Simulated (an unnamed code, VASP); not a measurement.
## Al2O3 (liquid Al2O3 at 2400 K): VASP beside the unnamed code

Wanted: the spread between two codes on one cell, functional and k mesh. The cell is taken from a series of runs on this material, whose earlier steps may have relaxed, scaled, displaced or heated it; both programs get it as it stands.

Method: plane waves, with VASP 6.6.1 beside it; PBE, in the unnamed code.

## 1. Set-up

The cell holds 135 atoms: 54 Al and 81 O. Its edges and angles: a = 11.608 Å, b = 11.608 Å, c = 11.608 Å, α = 90.0°, β = 90.0°, γ = 90.0°. As first built, before any earlier steps moved the atoms or strained the cell (in the runner's words): 135 atoms (54 Al, 81 O) placed at random at 2.92 g/cm^3, melted at 4500 K for 20 ps at fixed volume with the Morse and Coulomb pair potential with partial charges (Pedone, Malavasi, Menziani, Cormack and Segre, J. Phys. Chem. B 110, 11780 (2006)). Snapshot at the end of a hold of 20 ps at 2400 K and fixed volume. The density is a measured one.

## 2. VASP: single point, PBE

With cell and atoms fixed, the geometry can't cause a difference; cores, projectors, grids and the points listed under the comparison can.

Lines of VASP's logs that name or quote its potential files are left out.

Input file INCAR:

```
SYSTEM = Al2O3
PREC = Accurate
ENCUT = 520
EDIFF = 1E-06
NELM = 120
ISMEAR = -1
SIGMA = 0.207
LREAL = Auto
ALGO = Normal
GGA = PE
NBANDS = 418
LORBIT = 11
LWAVE = .FALSE.
LCHARG = .FALSE.
ISIF = 2
LASPH = .TRUE.
GGA_COMPAT = .FALSE.
EFERMI = MIDGAP
```

Input file POSCAR:

```
Al2O3
1.0
   11.6084000000      0.0000000000      0.0000000000
    0.0000000000     11.6084000000      0.0000000000
    0.0000000000      0.0000000000     11.6084000000
Al O
54 81
Direct
    0.4920600000      0.7383600000      0.6487500000
    0.5030800000      0.6678200000      0.4222200000
    0.1801700000      0.2443100000      0.3356600000
    0.5184700000      0.8502200000      0.2617900000
    0.7847700000      0.8803000000      0.2417600000
    0.5363700000      0.0457600000      0.4698200000
    0.9240500000      0.0005100000      0.9286600000
    0.0662600000      0.0512500000      0.4023900000
    0.8683700000      0.6355500000      0.4298000000
    0.5025800000      0.5701800000      0.1906800000
    0.3966400000      0.3163700000      0.1597000000
    0.7526800000      0.9738100000      0.7182200000
    0.8574400000      0.6644600000      0.1119500000
    0.5160600000      0.3024500000      0.5114500000
    0.3505800000      0.2703900000      0.8413200000
    0.0613900000      0.8726600000      0.1604600000
    0.5064600000      0.9586900000      0.8419500000
    0.7096900000      0.0543000000      0.0515700000
    0.4454100000      0.4536700000      0.9424600000
    0.1961700000      0.4624000000      0.8047300000
    0.0772200000      0.2558500000      0.8403400000
    0.0859100000      0.7691800000      0.9427400000
    0.7195100000      0.4790000000      0.8504400000
    0.3481700000      0.7986800000      0.1135600000
    0.6903800000      0.8297700000      0.4873800000
    0.7647100000      0.3414800000      0.4189800000
    0.4459000000      0.7046100000      0.8751200000
    0.0098100000      0.7872500000      0.5397900000
    0.1500000000      0.5944500000      0.5330700000
    0.3407000000      0.4469600000      0.3599600000
[... 99 atom lines left out ...]
    0.2923600000      0.5015800000      0.9215500000
    0.1358800000      0.9643100000      0.2300500000
    0.5049000000      0.0787500000      0.9765800000
    0.3608100000      0.9420700000      0.1567600000
    0.5960900000      0.7597200000      0.3871500000
    0.0650300000      0.9484400000      0.9819800000
```

Input file KPOINTS:

```
Automatic mesh
0
Gamma
1 1 1
0 0 0
```

The projector-augmented-wave data sets are Al and O (PBE family, release 64).

Run with:

```console
$ export OMP_NUM_THREADS=3
$ mpirun -np 1 vasp_gam
```

Numbers of over 12 decimals in the logs are rounded to 6 here.

What it wrote:

```text
[banner, memory and clock lines left out]
running    1 mpi-ranks, on    1 nodes
[...]
Offloading initialized ...    1 GPUs detected
[...]
LDA part: xc-table for (Slater+PW92), standard interpolation
 POSCAR, INCAR and KPOINTS ok, starting setup
[...]
entering main loop
       N       E                     dE             d eps       ncg     rms          rms(c)
DAV:   1     0.555610223590E+04    0.55561E+04   -0.37662E+05   844   0.152E+03
DAV:   2    -0.563146933561E+03   -0.61192E+04   -0.58695E+04  1030   0.359E+02
DAV:   3    -0.108347704929E+04   -0.52033E+03   -0.51562E+03   976   0.111E+02
DAV:   4    -0.109363605055E+04   -0.10159E+02   -0.10109E+02   968   0.168E+01
[...]
DAV:  17    -0.926332547633E+03   -0.94447E-06   -0.52091E-05  1000   0.174E-02    0.129E-02
DAV:  18    -0.926332547273E+03    0.35986E-06   -0.21448E-05   912   0.103E-02    0.793E-03
DAV:  19    -0.926332547099E+03    0.17393E-06   -0.67590E-06   960   0.577E-03
   1 F= -.92633255E+03 E0= -.92623327E+03  d E =-.198554E+00
```

OUTCAR, selected parts (step 2):

```text
  FREE ENERGIE OF THE ION-ELECTRON SYSTEM (eV)
  ---------------------------------------------------
  free  energy   TOTEN  =      -926.3325470991 eV

  energy  without entropy=     -926.1339929329  energy(sigma->0) =     -926.23327002

[... 1 further part left out ...]
```

The run ends at a pressure of 7.53 GPa, with forces up to 11 eV/Å.

## 3. The unnamed code: single point, PBE

The unnamed code runs on its default PAW (the set named soft_2) files.

The same cell, functional, mesh and smearing now go to the unnamed code, which takes its cutoff from its data sets.

Input file input.yaml:

```yaml
crystal:
  lattice:
    - [11.6084, 0.0, 0.0]
    - [0.0, 11.6084, 0.0]
    - [0.0, 0.0, 11.6084]
  atoms:
    - { symbol: Al, position: [0.49206, 0.73836, 0.64875] }
    - { symbol: Al, position: [0.50308, 0.66782, 0.42222] }
    - { symbol: Al, position: [0.18017, 0.24431, 0.33566] }
    - { symbol: Al, position: [0.51847, 0.85022, 0.26179] }
    - { symbol: Al, position: [0.78477, 0.8803, 0.24176] }
    - { symbol: Al, position: [0.53637, 0.04576, 0.46982] }
    - { symbol: Al, position: [0.92405, 0.00051, 0.92866] }
    - { symbol: Al, position: [0.06626, 0.05125, 0.40239] }
    - { symbol: Al, position: [0.86837, 0.63555, 0.4298] }
    - { symbol: Al, position: [0.50258, 0.57018, 0.19068] }
    - { symbol: Al, position: [0.39664, 0.31637, 0.1597] }
    - { symbol: Al, position: [0.75268, 0.97381, 0.71822] }
    - { symbol: Al, position: [0.85744, 0.66446, 0.11195] }
    - { symbol: Al, position: [0.51606, 0.30245, 0.51145] }
    - { symbol: Al, position: [0.35058, 0.27039, 0.84132] }
    - { symbol: Al, position: [0.06139, 0.87266, 0.16046] }
    - { symbol: Al, position: [0.50646, 0.95869, 0.84195] }
    - { symbol: Al, position: [0.70969, 0.0543, 0.05157] }
    - { symbol: Al, position: [0.44541, 0.45367, 0.94246] }
    - { symbol: Al, position: [0.19617, 0.4624, 0.80473] }
    - { symbol: Al, position: [0.07722, 0.25585, 0.84034] }
    - { symbol: Al, position: [0.08591, 0.76918, 0.94274] }
    - { symbol: Al, position: [0.71951, 0.479, 0.85044] }
    - { symbol: Al, position: [0.34817, 0.79868, 0.11356] }
    - { symbol: Al, position: [0.69038, 0.82977, 0.48738] }
    - { symbol: Al, position: [0.76471, 0.34148, 0.41898] }
    - { symbol: Al, position: [0.4459, 0.70461, 0.87512] }
    - { symbol: Al, position: [0.00981, 0.78725, 0.53979] }
    - { symbol: Al, position: [0.15, 0.59445, 0.53307] }
    - { symbol: Al, position: [0.3407, 0.44696, 0.35996] }
[... 99 atom lines left out ...]
    - { symbol: O, position: [0.29236, 0.50158, 0.92155] }
    - { symbol: O, position: [0.13588, 0.96431, 0.23005] }
    - { symbol: O, position: [0.5049, 0.07875, 0.97658] }
    - { symbol: O, position: [0.36081, 0.94207, 0.15676] }
    - { symbol: O, position: [0.59609, 0.75972, 0.38715] }
    - { symbol: O, position: [0.06503, 0.94844, 0.98198] }
kpoints:
  mp_grid: { grid: [1, 1, 1] }
hamiltonian:
  xc: pbe
scf:
  occupations: { method: fermi_dirac, width: 0.207 }
output:
  forces: true
```

Run with:

```console
$ dft run input.yaml --threads 4 --pin off --max-ram 8192MiB --backend cpu --events-out ev --progress --plain --runs-dir out
```

What it wrote:

```text
band count auto-derived: 478 (N_el = 648.0; filled up to band 324; 459 by the electrons, moments and atoms)
Engine: dft, aarch64-unknown-linux-gnu
Pseudopotentials: kind: paw
Pseudopotential: Al, paw, valence charge 3, recommended cutoff 420 eV (normal), Al.paw
Pseudopotential: O, paw, valence charge 6, recommended cutoff 420 eV (normal), O.paw
Functional definition: PBE
  parameter kappa = 0.804
  parameter beta = 0.066725
  exchange = pbe_x(kappa = kappa, mu = beta*pi^2/3)
  correlation = pbe_c(beta = beta)
Crystal: 135 atoms, lattice volume = 1564.289 Å³
Basis set: ecut = 420 eV, 30647 PW (Γ), exchange–correlation on 160×160×160 points (8 copies of the dense FFT grid, shifted against one another)
Bands: 478, of which v1, the nominal top of the filled ones, is band 324 counted from 1 (323 counted from 0)
Symmetry: 1 space group operations
Space group: P1 (ITA 1), of the structure as read, at distance tolerance 1.2e-4 Å
k-points: 1
Non-local potential: Al, projectors of the file, l = 0: 2, l = 1: 2, l = 2: 1
Non-local potential: O, projectors of the file, l = 0: 2, l = 1: 2, l = 2: 1
PAW form: soft (Blöchl's): semilocal exchange-correlation on the pseudo side does not see the compensation charge
PAW one-centre angular grid: Al, 110 points (default); XC on 64 Gauss nodes
PAW one-centre angular grid: O, 110 points (default); XC on 64 Gauss nodes
Initial density: superposition of atomic densities (neutral atoms: chi_scale 0, normalization atom), corrected by the library's trained network
Initial wavefunctions: pseudopotential atomic-orbital guess
Functional: x = pbe(κ = 0.804, μ = 0.219515), c = pbe(β = 0.066725)
SCF iter   1: F=—  HF=-75106.705112 eV  |F-HF|=—  |Δ(HF+E_count)|=         —  Δρ=3.39e-3  dr2=2.53e-1  ethr=1.77e-3  ⟨swp⟩=5.0  Hψ=2020  notcnv=0  defer=73
preconditioner: auto → Resta (q_TF=auto, 2.356 Å⁻¹)  ε∞=3.5  [insulator: Δε(μ)=1.323 eV  Ē_g=15.019 eV  σ=0.207 eV  W_gap=0.92  n_scr=340 (ndim 8)  ℏωp=23.9 eV  f_vac=0.045  D(μ)=0.83/eV (n_scr^D=0)  ε∞_Penn≈3.5]
SCF iter   2: F=—  HF=-75106.678264 eV  |F-HF|=—  |Δ(HF+E_count)|=   2.68e-2  Δρ=1.88e-3  dr2=6.03e-2  ethr=3.90e-5  ⟨swp⟩=3.0  Hψ=822  notcnv=0  defer=73
SCF iter   3: F=—  HF=-75106.680053 eV  |F-HF|=—  |Δ(HF+E_count)|=   1.79e-3  Δρ=9.24e-4  dr2=1.94e-2  ethr=9.30e-6  ⟨swp⟩=2.0  Hψ=637  notcnv=0  defer=73
SCF iter   4: F=—  HF=-75106.679170 eV  |F-HF|=—  |Δ(HF+E_count)|=   8.83e-4  Δρ=3.40e-4  dr2=1.91e-3  ethr=3.00e-6  ⟨swp⟩=2.0  Hψ=633  notcnv=0  defer=73
SCF iter   5: F=—  HF=-75106.679337 eV  |F-HF|=—  |Δ(HF+E_count)|=   1.67e-4  Δρ=2.03e-4  dr2=6.84e-4  ethr=2.95e-7  ⟨swp⟩=2.0  Hψ=646  notcnv=0  defer=73
SCF iter   6: F=—  HF=-75106.679409 eV  |F-HF|=—  |Δ(HF+E_count)|=   7.27e-5  Δρ=6.98e-5  dr2=7.99e-5  ethr=1.06e-7  ⟨swp⟩=2.0  Hψ=645  notcnv=0  defer=73
SCF iter   7: F=—  HF=-75106.680091 eV  |F-HF|=—  |Δ(HF+E_count)|=   6.82e-4  Δρ=2.90e-5  dr2=1.49e-5  ethr=1.23e-8  ⟨swp⟩=2.0  Hψ=802  notcnv=0  defer=73
SCF iter   8: F=—  HF=-75106.680101 eV  |F-HF|=—  |Δ(HF+E_count)|=   1.00e-5  Δρ=1.24e-5  dr2=2.81e-6  ethr=2.29e-9  ⟨swp⟩=2.0  Hψ=640  notcnv=0  defer=73
SCF iter   9: F=—  HF=-75106.680103 eV  |F-HF|=—  |Δ(HF+E_count)|=   2.30e-6  Δρ=8.10e-6  dr2=9.61e-7  ethr=4.33e-10  ⟨swp⟩=2.0  Hψ=711  notcnv=0  defer=73
SCF iter  10: F=-75106.680104 eV  HF=-75106.680104 eV  |F-HF|=4.99e-8  |Δ(HF+E_count)|=   1.02e-7  Δρ=2.10e-6  dr2=7.19e-8  ethr=1.54e-11  ⟨swp⟩=3.0  Hψ=1473  notcnv=0
SCF 1 converged in 10 iterations: F = -75106.680104 eV  dr2 = 7.19e-8
  greatest PAW one-centre occupation: 0.874 electrons in one spin orbital (limit 2), on the O atom at site 119 (counted from 0), in its partial waves of l = 0
SCF converged after 10 iterations
Free energy (F): -75106.680104 eV
Harris-Foulkes:  -75106.680104 eV  (|F-HF|=4.99e-8)
Internal energy: -75106.484649 eV  (E = F + TS)
E sigma→0 (E₀):  -75106.582376 eV
Entropy (-TS):   -0.195455 eV (-1.448 meV/atom)
Fermi energy:    6.407264 eV
--- Per-component energies (eV) ---
  E_band       = -1234.743685
  E_kinetic    = 15789.740547
  E_local      = -36531.297476  (includes V_loc(G=0)·N_el)
  E_nonlocal   = 4432.809201
  E_hartree    = 13762.315757
  E_xc         = -8204.716989
  E_vxc        = -9296.433109  (∫ρ·V_xc dr)
  E_paw        = -38100.063167  (= ΣΔE_a)
  E_vpaw       = -3154.387730  (= ΣTr[D̂ρ^β])
  E_aug_tail   = 0.203258  (compensation charges beyond the density's cutoff)
  E_ewald      = -26255.475780
  E_smearing   = -0.195455  (= −TS)
  E_closure    = -0.000000  (closes the sum)
  Σ components = -75106.680104   (vs F -75106.680104, Δ=0.00e0)
--- Forces (eV/Å), atoms counted from 1 ---
  atom   1  Al     0.42345815     1.02167517    -4.47272377
  atom   2  Al    -2.37322558    -5.45550439     0.78679889
  atom   3  Al     3.36959188    -0.14307724     0.67479135
  atom   4  Al     1.02419948     2.55996554     4.15875502
  atom   5  Al     1.12617906    -0.10560272     2.04832489
  atom   6  Al     2.66346617     2.72733567     3.13843954
  atom   7  Al     5.17527738    -3.07724681     7.67993064
  atom   8  Al    -1.45212857    -2.73651189    -0.59834484
  atom   9  Al     2.11891357     1.92904465    -1.45080576
  atom  10  Al    -1.76977585     2.00653671     2.37289590
  atom  11  Al    -0.24059514    -0.65246378    -2.15074535
  atom  12  Al    -0.91969555     0.12287533     1.54142115
  atom  13  Al    -0.51040992     1.85556713    -2.55795089
  atom  14  Al    -1.23936842    -2.99563734    -0.52791277
  atom  15  Al     0.34282684    -1.31197210    -1.35817734
  atom  16  Al    -4.10467288     1.17818989    -2.83868673
  atom  17  Al    -0.40086484     3.01807890     2.12426169
  atom  18  Al     0.38630303     5.16353855     5.39915771
  atom  19  Al     1.96912720     0.02414291     0.53518150
  atom  20  Al     6.22688281     0.88391951    -3.68125455
  atom  21  Al    -7.57832700     2.33699894     0.28605773
  atom  22  Al    -3.35896016     4.09791233    -3.27916387
  atom  23  Al    -1.17635930    -0.15619712     3.46295583
  atom  24  Al    -1.09152891    -1.36635566     2.28046801
[...]
atom 128  O     -2.08944770    -1.52841736     0.88313164
  atom 129  O     -0.29982851     0.71770322     1.08458355
  atom 130  O      1.21032490     0.33899803     0.13737344
  atom 131  O      1.90252858     3.81651503     2.83635270
  atom 132  O     -0.36651745    -0.19051406     0.94441786
  atom 133  O      3.05773605    -3.28476072    -4.08786556
  atom 134  O      2.06895079     4.65557707    -1.75817279
  atom 135  O      0.95489790     1.60252128     0.01914483
  max |Σ_I F_I| component: 1.16e-4 eV/Å
```

The job ended after 22 s (4 threads of Arm Neoverse V2, shared host; peak memory 2.1 GiB).

In the SCF lines HF is the Harris–Foulkes energy and dr2 the Hartree energy of the density residual, in eV; the loop may stop once dr2 is under the threshold and the program's other checks hold. Hψ counts applications of the Hamiltonian.

## 4. Differences

Known differences besides the potentials themselves: the cutoff is 420 eV in the unnamed code and 520 eV in VASP (PREC = Accurate, projectors in real space). Total energies have different zeros and are not compared.

The two programs side by side:

| quantity | unnamed code | VASP | difference |
| --- | --- | --- | --- |
| gap on the k mesh (eV) | 1.273 | 1.269 | +0.004 |

Forces on 7 of the 135 atoms, those with the largest forces and the largest differences (eV/Å; atoms numbered as in POSCAR):

| atom | unnamed code x, y, z | VASP x, y, z |
| --- | --- | --- |
| Al7 | 5.175, -3.077, 7.680 | 5.240, -3.112, 7.767 |
| Al21 | -7.578, 2.337, 0.286 | -7.677, 2.369, 0.251 |
| Al38 | -5.545, 5.375, -0.498 | -5.600, 5.408, -0.530 |
| Al41 | 1.897, -2.882, 7.444 | 1.900, -2.894, 7.456 |
| O65 | -3.011, 2.090, -10.221 | -3.064, 2.100, -10.359 |
| O92 | -8.158, -2.491, 2.855 | -8.293, -2.512, 2.900 |
| O116 | 8.635, 6.124, -1.823 | 8.775, 6.214, -1.857 |

The forces differ by 38 meV/Å r.m.s., which is 1.5 % of the r.m.s. force of 2.506 eV/Å (both taken over all components). A gap on the mesh is an upper bound, since the band edges may lie between its points.

## 5. Outcome

- r.m.s. force difference (single point, PBE): 1.5 % of the r.m.s. force

In words: The r.m.s. force difference is 1.5 % of the r.m.s. force (single point, PBE), within the 3 % picked in this series as the mark of a large difference. Such differences can come from data sets, numerical settings and the points named under the comparisons, not from the functional's error against experiment.

[Lines on the potential files, build, host, timing and source positions are cut from VASP's logs without a mark.]

[Logs are printed without paths, hosts, clocks, repeated set-up lines and the standing remarks that a program may print on its own settings, such as how far it seeks lower states.]

[Hosts, paths, dates, database ids (printed as entryN), source tags and the programs' standing remarks are cut or masked in the printed files.]

[VASP runs that did not converge can be left out without a line of their own.]
